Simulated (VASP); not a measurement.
# RbLuO2 (R-3m) in VASP: a series of runs, part 2 of 2

VASP 6.6.1. Earlier steps stand in the parts before.

## Step 4: Single point, r2SCAN

This run uses another cell than the first one, of 15.91 Å³/atom.

File POSCAR:

```
RbLuO2
1.0
    1.6897224981      0.9755617391      6.4344992958
   -1.6897224981      0.9755617391      6.4344992958
    0.0000000000     -1.9511234782      6.4344992958
Rb Lu O
1 1 2
Direct
    0.0000000000      0.0000000000      0.0000000000
    0.5000000000      0.5000000000      0.5000000000
    0.2250976609      0.2250976609      0.2250976609
    0.7749023391      0.7749023391      0.7749023391
```

File INCAR.step1:

```
PREC     = Accurate       # precision mode
ENCUT    = 520            # plane-wave cutoff, eV
ISMEAR   = 0              # smearing method
SIGMA    = 0.01           # smearing width, eV
LREAL    = F              # projectors in reciprocal space
LASPH    = T              # aspherical terms in the spheres
NELM     = 100            # most SCF steps
NBANDS   = 31             # bands
GGA      = PE             # functional
ALGO     = Normal         # electronic algorithm
EDIFF    = 1E-4           # SCF threshold, eV
LWAVE    = T              # write WAVECAR
LCHARG   = F              # write CHGCAR
```

File INCAR.step2:

```
PREC     = Accurate       # precision mode
ENCUT    = 520            # plane-wave cutoff, eV
EDIFF    = 1E-7           # SCF threshold, eV
ISMEAR   = 0              # smearing method
SIGMA    = 0.01           # smearing width, eV
LREAL    = F              # projectors in reciprocal space
LASPH    = T              # aspherical terms in the spheres
NELM     = 100            # most SCF steps
ALGO     = Normal         # electronic algorithm
ISIF     = 2              # what is computed and relaxed
LWAVE    = F              # write WAVECAR
LCHARG   = T              # write CHGCAR
METAGGA  = R2SCAN         # meta-GGA
LMIXTAU  = T            
LELF     = T              # ELF
LVHAR    = T            
NBANDS   = 31             # bands
ISTART   = 1
```

File KPOINTS:

```
Automatic mesh
0
Gamma
  8 8 8
```

Run with:

```sh
cat potpaw_PBE.64/Rb_sv/POTCAR potpaw_PBE.64/Lu/POTCAR potpaw_PBE.64/O/POTCAR > POTCAR
cp INCAR.step1 INCAR
mpirun -np 1 vasp_std > vasp.out
cp INCAR.step2 INCAR
mpirun -np 1 vasp_std > vasp.out
```

Wall time 51 min (1 thread of Intel Xeon Platinum 8375C at 2.90GHz (Ice Lake), shared host); peak memory 0.5 GiB.

Results (log left out):

```yaml
Free_energy: -75.7437 eV
Pressure: 3.0 GPa
Largest_force: 0.088 eV/Å
Band_gap_on_the_k_mesh: 3.78 eV (least direct gap 4.11 eV)
```

Forces in eV/Å, atoms in the order of the input:
```
Rb   0.000  0.000  0.000
Lu   0.000  0.000  0.000
O    0.000  0.000  0.088
O    0.000  0.000 -0.088
```

Stress tensor (GPa, compression positive):
```
3.10 0.00 0.00
0.00 3.10 0.00
0.00 0.00 2.69
```

Levels at points of the mesh, in eV from the valence-band top:
```csv
k point,band 20,band 21,band 22,band 23,band 24,band 25,band 26,band 27
"(0.00, 0.00, 0.00)",-1.61,-0.08,0.00,0.00,4.25,5.68,6.85,6.85
"(0.50, 0.00, 0.00)",-1.60,-1.37,-0.70,-0.59,4.86,5.32,7.84,7.93
"(0.50, 0.50, 0.00)",-1.69,-1.36,-0.48,-0.33,3.78,6.71,7.45,8.97
"(0.50, 0.50, 0.50)",-1.61,-0.57,-0.07,-0.07,4.90,6.05,7.08,7.08
```

Caveat: the PAW data sets were made with another functional, which shifts forces and pressure a little; spin-orbit coupling is left out, which moves the levels of the heavy elements. r2SCAN opens gaps a little over a GGA but as a rule still falls short of measured ones.

## Step 5: Single point, r2SCAN

This run uses another cell than the first one, of 16.24 Å³/atom.

File POSCAR:

```
RbLuO2
1.0
    1.7000492260      0.9815238783      6.4876042971
   -1.7000492260      0.9815238783      6.4876042971
    0.0000000000     -1.9630477566      6.4876042971
Rb Lu O
1 1 2
Direct
    0.0000000000      0.0000000000      0.0000000000
    0.5000000000      0.5000000000      0.5000000000
    0.2246091630      0.2246091630      0.2246091630
    0.7753908370      0.7753908370      0.7753908370
```

File INCAR.step1:

```
SYSTEM = RbLuO2
PREC = Accurate ; ENCUT = 520
ISMEAR = 0 ; SIGMA = 0.01
LREAL = .FALSE. ; LASPH = .TRUE.
NELM = 100 ; NBANDS = 31
GGA = PE ; ALGO = Normal
EDIFF = 1E-4 ; LWAVE = .TRUE.
LCHARG = .FALSE.
```

File INCAR.step2:

```
SYSTEM = RbLuO2
PREC = Accurate ; ENCUT = 520
EDIFF = 1E-6 ; ISMEAR = 0
SIGMA = 0.01 ; LREAL = .FALSE.
LASPH = .TRUE. ; NELM = 100
ALGO = Normal ; ISIF = 2
LWAVE = .FALSE. ; LCHARG = .TRUE.
METAGGA = R2SCAN ; LMIXTAU = .TRUE.
LELF = .TRUE. ; LVHAR = .TRUE.
NBANDS = 31 ; ISTART = 1
```

File KPOINTS:

```
regular mesh
0
G
  8 8 8
  0 0 0
```

Run with:

```sh
cat potpaw_PBE.64/Rb_sv/POTCAR potpaw_PBE.64/Lu/POTCAR potpaw_PBE.64/O/POTCAR > POTCAR
cp INCAR.step1 INCAR
mpirun -np 1 vasp_std > vasp.out
cp INCAR.step2 INCAR
mpirun -np 1 vasp_std > vasp.out
```

Run time: 40 min. Hardware: 1 thread of Intel Xeon Platinum 8375C at 2.90GHz (Ice Lake), shared host; peak memory 0.5 GiB.

The run converged. Its results:

```yaml
Free_energy: -75.7596 eV
Pressure: 0.9 GPa
Largest_force: 0.085 eV/Å
Band_gap_on_the_k_mesh: 3.80 eV (least direct gap 4.10 eV)
```

Forces in eV/Å, atoms in the order of the input:
```
Rb   0.000  0.000  0.000
Lu   0.000  0.000  0.000
O    0.000  0.000  0.085
O    0.000  0.000 -0.085
```

Stress tensor (GPa, compression positive):
```
1.04 0.00 0.00
0.00 1.04 0.00
0.00 0.00 0.69
```

Levels at points of the mesh, in eV from the valence-band top:
```tsv
k point	band 20	band 21	band 22	band 23	band 24	band 25	band 26	band 27
(0.00, 0.00, 0.00)	-1.65	-0.09	0.00	0.00	4.10	5.62	6.84	6.84
(0.50, 0.00, 0.00)	-1.62	-1.32	-0.69	-0.59	4.81	5.34	7.75	7.78
(0.50, 0.50, 0.00)	-1.73	-1.37	-0.49	-0.33	3.80	6.65	7.33	8.85
(0.50, 0.50, 0.50)	-1.65	-0.59	-0.06	-0.06	4.78	5.94	7.06	7.06
```

Caveat: the PAW data sets were made with another functional, which shifts forces and pressure a little; spin-orbit coupling is left out, which moves the levels of the heavy elements. A k mesh can miss the band edges.

## Step 6: Single point, r2SCAN

This run uses another cell than the first one, of 16.61 Å³/atom.

File POSCAR:

```
RbLuO2
1.0
    1.7113699307      0.9880598902      6.5481378122
   -1.7113699307      0.9880598902      6.5481378122
    0.0000000000     -1.9761197803      6.5481378122
Rb Lu O
1 1 2
Direct
    0.0000000000      0.0000000000      0.0000000000
    0.5000000000      0.5000000000      0.5000000000
    0.2240579383      0.2240579383      0.2240579383
    0.7759420617      0.7759420617      0.7759420617
```

File INCAR.step1:

```
SYSTEM = RbLuO2
PREC = Accurate ; ENCUT = 520
ISMEAR = 0 ; SIGMA = 0.01
LREAL = .False. ; LASPH = .True.
NELM = 80 ; NBANDS = 31
GGA = PE ; ALGO = Normal
EDIFF = 1E-4 ; LWAVE = .True.
LCHARG = .False.
```

File INCAR.step2:

```
SYSTEM = RbLuO2
PREC = Accurate ; ENCUT = 520
EDIFF = 1E-6 ; ISMEAR = 0
SIGMA = 0.01 ; LREAL = .False.
LASPH = .True. ; NELM = 80
ALGO = Normal ; ISIF = 2
LWAVE = .False. ; LCHARG = .True.
METAGGA = R2SCAN ; LMIXTAU = .True.
LELF = .True. ; LVHAR = .True.
NBANDS = 31 ; ISTART = 1
```

File KPOINTS:

```
Automatic mesh
0
Gamma
  8 8 8
  0 0 0
```

Potentials or basis: VASP PAW PBE potentials, release 64 (Rb_sv, Lu, O).

Run with:

```sh
cat potpaw_PBE.64/Rb_sv/POTCAR potpaw_PBE.64/Lu/POTCAR potpaw_PBE.64/O/POTCAR > POTCAR
cp INCAR.step1 INCAR
mpirun -np 1 vasp_std > vasp.out
cp INCAR.step2 INCAR
mpirun -np 1 vasp_std > vasp.out
```

It took 59 min on 1 thread of Intel Xeon Platinum 8375C at 2.90GHz (Ice Lake), shared host; peak memory 0.55 GiB.

It converged, with:

| Quantity | Value |
| --- | --- |
| Free energy | -75.7587 eV |
| Pressure | -1.2 GPa |
| Largest force | 0.081 eV/Å |
| Band gap on the k mesh | 3.80 eV (least direct gap 3.94 eV) |

Forces in eV/Å, atoms in the order of the input:
```
Rb   0.000  0.000  0.000
Lu   0.000  0.000  0.000
O    0.000  0.000  0.081
O    0.000  0.000 -0.081
```

Stress tensor (GPa, compression positive):
```
-1.04  0.00  0.00
 0.00 -1.04  0.00
 0.00  0.00 -1.45
```

Levels at points of the mesh, in eV from the valence-band top:
```csv
k point,band 19,band 20,band 21,band 22,band 23,band 24,band 25,band 26,band 27,band 28
"(0.00, 0.00, 0.00)",-1.80,-1.70,-0.11,0.00,0.00,3.94,5.56,6.82,6.82,8.04
"(0.50, 0.00, 0.00)",-1.75,-1.63,-1.27,-0.68,-0.59,4.75,5.36,7.61,7.65,9.31
"(0.50, 0.50, 0.00)",-1.77,-1.74,-1.38,-0.50,-0.33,3.80,6.58,7.20,8.73,9.15
"(0.50, 0.50, 0.50)",-1.80,-1.70,-0.61,-0.06,-0.06,4.63,5.81,7.03,7.03,7.40
```

Caveat: the PAW data sets were made with another functional, which shifts forces and pressure a little; spin-orbit coupling is left out, which moves the levels of the heavy elements.

## Step 7: Summary

```tsv
cell	gap on the mesh (eV)	pressure (GPa)	largest force (eV/Å)
a = 6.676 Å, angles 29.2°, 4 atoms, atomic positions A	3.76	5.0	0.09
a = 6.724 Å, angles 29.1°, 4 atoms, atomic positions B	3.78	3.0	0.09
a = 6.778 Å, angles 29.1°, 4 atoms, atomic positions C	3.80	0.9	0.09
a = 6.840 Å, angles 29.0°, 4 atoms, atomic positions D	3.80	-1.2	0.08
```

Alike in all rows: task single point; level r2SCAN; potentials or basis VASP PAW PBE potentials, release 64 (Rb_sv, Lu, O); no spin polarisation; k mesh 8 × 8 × 8; cutoff (eV) 520; smearing gaussian 0.01 eV.

Caveats: the PAW data sets were made with another functional, which shifts forces and pressure a little; spin-orbit coupling is left out, which moves the levels of the heavy elements; the cell stands under pressure (at least some runs).

Total energies depend on the potentials used, so only differences within one code and one set of settings carry meaning.
